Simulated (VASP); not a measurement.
# Li3Au (Fm-3m) in VASP: further runs, part 2 of 2

VASP 6.6.1.

**3. Single point, PBEsol (volume scaled by 1.02)**

File INCAR:

```
  PREC = Accurate
  ENCUT = 520
  EDIFF = 1E-7
  ISMEAR = -1
  SIGMA = 0.03
  LREAL = False
  LASPH = True
  NELM = 60
  ALGO = Normal
  ISIF = 2
  LWAVE = False
  LCHARG = False
  GGA = PS
  NBANDS = 18
```

File KPOINTS:

```
regular mesh
0
Gamma
  10 10 10
```

File POSCAR:

```
Li3Au
1.0
    0.0000000000      3.1718681578      3.1718681578
    3.1718681578      0.0000000000      3.1718681578
    3.1718681578      3.1718681578      0.0000000000
Li Au
3 1
Direct
    0.2500000000      0.2500000000      0.2500000000
    0.7500000000      0.7500000000      0.7500000000
    0.5000000000      0.5000000000      0.5000000000
    0.0000000000      0.0000000000      0.0000000000
```

Potentials or basis: VASP PAW PBE potentials, release 64 (Li_sv, Au).

The run is started by

```console
> cat potpaw_PBE.64/Li_sv/POTCAR potpaw_PBE.64/Au/POTCAR > POTCAR
> mpirun -np 1 vasp_std > vasp.out
```

OUTCAR:

```text
PREC = Accurate
   ENCUT = 520
   EDIFF = 1E-7
   ISMEAR = -1
   LREAL = False
   LASPH = True
   NELM = 60
   ISIF = 2
   GGA = PS

 ion  position               nearest neighbor table
   1  0.250  0.250  0.250-   4 2.75   4 2.75   4 2.75   4 2.75
   2  0.750  0.750  0.750-   4 2.75   4 2.75   4 2.75   4 2.75
   3  0.500  0.500  0.500-
   4  0.000  0.000  0.000-   2 2.75   2 2.75   2 2.75   1 2.75   1 2.75   1 2.75   2 2.75   1 2.75

  LATTYP: Found a face centered cubic cell.
 ALAT       =     6.3437363156

  Lattice vectors:

 A1 = (   0.0000000000,   3.1718681578,   3.1718681578)
 A2 = (   3.1718681578,   0.0000000000,   3.1718681578)
 A3 = (   3.1718681578,   3.1718681578,   0.0000000000)

Analysis of symmetry for initial positions (statically):
=====================================================================
 Subroutine PRICEL returns:
 Original cell was already a primitive cell.

 Routine SETGRP: Setting up the symmetry group for a
 face centered cubic supercell.

 Subroutine GETGRP returns: Found 48 space group operations
 (whereof 48 operations were pure point group operations)
 out of a pool of 48 trial point group operations.

The static configuration has the point symmetry O_h .

Analysis of symmetry for dynamics (positions and initial velocities):
=====================================================================
 Subroutine PRICEL returns:
 Original cell was already a primitive cell.

 Routine SETGRP: Setting up the symmetry group for a
 face centered cubic supercell.

 Subroutine GETGRP returns: Found 48 space group operations
 (whereof 48 operations were pure point group operations)
 out of a pool of 48 trial point group operations.

The dynamic configuration has the point symmetry O_h .

[... 112 lines left out ...]
   PSTRESS=    0.0 pullay stress
   NELECT =      20.0000    total number of electrons
   NUPDOWN=      -1.0000    fix difference up-down
   EMIN   =  10.00;   EMAX   =-10.00  energy-range for DOS
   EFERMI =   0.00;   METHOD = LEGACY
   ISMEAR =    -1;   SIGMA  =   0.03  broadening in eV -4-tet -1-fermi 0-gaus
   EFERMI_NEDOS =   21; number of points for ismear=-14 and -15
   IALGO  =     38    algorithm
   IMIX   =      4    mixing-type and parameters
     AMIX     =   0.40;   BMIX     =  1.00
     AMIX_MAG =   1.60;   BMIX_MAG =  1.00
  volume/ion in A,a.u.               =      15.96       107.67
  Fermi-wavevector in a.u.,A,eV,Ry     =   1.111970  2.101318 16.823292  1.236477
  Thomas-Fermi vector in A             =   2.248539
   LORBIT       =      0    0 simple, 1 ext, 2 COOP (PROOUT), +10 PAW based schemes
   GGA     = PS    functional components
   LHFCALC =     F    Hartree Fock is set to
   AEXX    =    0.0000 exact exchange contribution
   IVDW    =     0    specifies the selected vdW correction
   LEPSILON=     F    determine dielectric tensor
   LRPA    =     F    only Hartree local field effects (RPA)
 non-spin polarized calculation
  energy-cutoff  :      520.00
  volume of cell :       63.82
 maximum number of plane-waves:      1759
 NGX is ok and might be reduce to    36
   NGX = 17   NGY = 17   NGZ = 17

 number of electron      19.9999988 magnetization

 Free energy of the ion-electron system (eV)
  ---------------------------------------------------
  ext. energy  EPLUGINS =         0.00000000
  ---------------------------------------------------
  free energy    TOTEN  =       -11.28115547 eV

  energy without entropy =      -11.27834065  energy(sigma->0) =      -11.27974806

 E-fermi :   3.3916     XC(G=0):  -9.1063

 val. band max:        3.3910291026   @ k =   0.5000   0.4000   0.0000
 cond. band min:       3.4360562939   @ k =  -0.3000   0.5000   0.2000
 fundamental gap:      0.0450271912
 Fermi energy:         3.3915822492

 k-point     1 :       0.0000    0.0000    0.0000
  band No.  band energies     occupation
      1     -42.3994      2.00000
      2     -41.8125      2.00000
      3     -41.8003      2.00000
      4      -2.5003      2.00000
      5      -1.0076      2.00000
      6      -1.0076      2.00000
[... 481 lines left out ...]
      5      -0.9884      2.00000
      6      -0.7612      2.00000
[... 10 lines left out ...]
     17      14.0902      0.00000
     18      15.0873      0.00000

 [... further k-points ...]
[... 5 lines left out ...]
  --------------------------------------------------------------------------------------
  -------------------------------------------------------------------------------------
  Total       -0.8287516     -0.8287516     -0.8287516     -0.0000000     -0.0000000     -0.0000000
  in kB      -20.8046094    -20.8046094    -20.8046094     -0.0000000     -0.0000000     -0.0000000
  external PRESSURE =     -20.8046094 kB  Pullay stress =       0.0000000 kB

 VOLUME and BASIS-vectors are now :
 -----------------------------------------------------------------------------
  energy-cutoff  :      520.00
  volume of cell :       63.82
      direct lattice vectors                 reciprocal lattice vectors
     0.000000000  3.171868158  3.171868158    -0.157635808  0.157635808  0.157635808
     3.171868158  0.000000000  3.171868158     0.157635808 -0.157635808  0.157635808
     3.171868158  3.171868158  0.000000000     0.157635808  0.157635808 -0.157635808

 POSITION                                       TOTAL-FORCE (eV/Angst)
 -----------------------------------------------------------------------------------
      1.58593      1.58593      1.58593        -0.000000     -0.000000      0.000000
      4.75780      4.75780      4.75780         0.000000      0.000000     -0.000000
      3.17187      3.17187      3.17187        -0.000000      0.000000      0.000000
      0.00000      0.00000      0.00000        -0.000000      0.000000      0.000000
 -----------------------------------------------------------------------------------
    total drift:                               -0.000000      0.000000      0.000000

  FREE ENERGIE OF THE ION-ELECTRON SYSTEM (eV)
  ---------------------------------------------------
  free  energy   TOTEN  =       -11.2811554673 eV

  energy  without entropy=      -11.2783406501  energy(sigma->0) =      -11.27974806
```

OSZICAR:

```text
N       E                     dE             d eps       ncg     rms          rms(c)
DAV:   1     0.103609498169E+03    0.10361E+03   -0.90090E+03  1708   0.114E+03
DAV:   2     0.122284454565E+00   -0.10349E+03   -0.97360E+02  1830   0.258E+02
DAV:   3    -0.119956970199E+02   -0.12118E+02   -0.11974E+02  3174   0.519E+01
DAV:   4    -0.122761764471E+02   -0.28048E+00   -0.27993E+00  2142   0.119E+01
DAV:   5    -0.122836107108E+02   -0.74343E-02   -0.74331E-02  2510   0.152E+00    0.632E+00
DAV:   6    -0.113503506731E+02    0.93326E+00   -0.39626E+00  1770   0.141E+01    0.219E+00
DAV:   7    -0.112947563990E+02    0.55594E-01   -0.19860E-01  1798   0.327E+00    0.591E-01
DAV:   8    -0.112829794528E+02    0.11777E-01   -0.10188E-02  2250   0.656E-01    0.253E-01
DAV:   9    -0.112811339373E+02    0.18455E-02   -0.59970E-03  2562   0.477E-01    0.869E-02
DAV:  10    -0.112811673541E+02   -0.33417E-04   -0.30462E-04  2116   0.127E-01    0.297E-02
DAV:  11    -0.112811554932E+02    0.11861E-04   -0.42124E-05  2060   0.544E-02    0.498E-03
DAV:  12    -0.112811557545E+02   -0.26131E-06   -0.12741E-06  2542   0.787E-03    0.216E-03
DAV:  13    -0.112811554323E+02    0.32223E-06   -0.64166E-08  1654   0.201E-03    0.327E-04
DAV:  14    -0.112811554673E+02   -0.35004E-07   -0.74453E-09  1014   0.663E-04
   1 F= -.11281155E+02 E0= -.11279748E+02  d E =-.281482E-02
```

Wall time 49 s (1 thread of Intel Xeon Platinum 8259CL at 2.50GHz (Skylake/Cascade Lake), shared host); peak memory 0.23 GiB.

What came out:

```
Free energy            : -11.2812 eV
Band gap on the k mesh : zero (band 10 reaches 7.34 eV, above the bottom of band 11 at 2.74 eV)
```

Caveat: the cutoff is under 1.25 times the usual one of these potentials, so pressure, stress and relaxed cells hold a basis-set (Pulay) error; the PAW data sets were made with another functional, which shifts forces and pressure a little; spin-orbit coupling is left out, which moves the levels of the heavy elements.

**4. Single point, PBEsol (volume scaled by 1.06)**

File INCAR:

```
PREC = Accurate ; ENCUT = 520
EDIFF = 1E-6 ; ISMEAR = -1
SIGMA = 0.03 ; LREAL = F
LASPH = T ; NELM = 60
ALGO = Normal ; ISIF = 2
LWAVE = F ; LCHARG = T
GGA = PS ; LELF = T
LVHAR = T ; NBANDS = 18
```

KPOINTS is that of step 3.

File POSCAR:

```
Li3Au
1.0
    0.0000000000      3.2128000034      3.2128000034
    3.2128000034      0.0000000000      3.2128000034
    3.2128000034      3.2128000034      0.0000000000
Li Au
3 1
Direct
    0.2500000000      0.2500000000      0.2500000000
    0.7500000000      0.7500000000      0.7500000000
    0.5000000000      0.5000000000      0.5000000000
    0.0000000000      0.0000000000      0.0000000000
```

The run is started by

```console
> cat potpaw_PBE.64/Li_sv/POTCAR potpaw_PBE.64/Au/POTCAR > POTCAR
> mpirun -np 1 vasp_std > vasp.out
```

It took 45 s on 1 thread of Intel Xeon Platinum 8259CL at 2.50GHz (Skylake/Cascade Lake), shared host; peak memory 0.22 GiB.

The run converged. Its results:

| Property | Result |
| --- | --- |
| Free energy | -11.2433 eV |
| Band gap on the k mesh | zero (band 10 reaches 7.04 eV, above the bottom of band 11 at 2.53 eV) |

Levels at points of the mesh, in eV from the Fermi level:
```tsv
k point	band 7	band 8	band 9	band 10	band 11	band 12	band 13	band 14
(0.00, 0.00, 0.00)	-4.31	-3.98	-3.98	3.87	3.87	3.87	5.57	5.57
(0.50, 0.00, 0.00)	-3.89	-3.89	-3.52	-2.01	2.91	2.91	4.29	4.29
(0.50, 0.50, 0.00)	-3.89	-3.85	-3.09	-1.31	0.11	0.11	3.54	5.90
```

Caveat: the cutoff is under 1.25 times the usual one of these potentials, so pressure, stress and relaxed cells hold a basis-set (Pulay) error; the PAW data sets were made with another functional, which shifts forces and pressure a little; spin-orbit coupling is left out, which moves the levels of the heavy elements.

**5. The runs side by side**

| cell | gap on the mesh (eV) |
| --- | --- |
| a = 4.441 Å, angles 60.0°, 4 atoms | none |
| a = 4.486 Å, angles 60.0°, 4 atoms | none |
| a = 4.544 Å, angles 60.0°, 4 atoms | none |

Alike in all rows: task single point; level PBEsol; potentials or basis VASP PAW PBE potentials, release 64 (Li_sv, Au); no spin polarisation; k mesh 10 × 10 × 10; cutoff (eV) 520; smearing fermi-dirac 0.03 eV.

Caveats: the cutoff is under 1.25 times the usual one of these potentials, so pressure, stress and relaxed cells hold a basis-set (Pulay) error; the PAW data sets were made with another functional, which shifts forces and pressure a little; spin-orbit coupling is left out, which moves the levels of the heavy elements.

Total energies depend on the potentials used, so only differences within one code and one set of settings carry meaning.
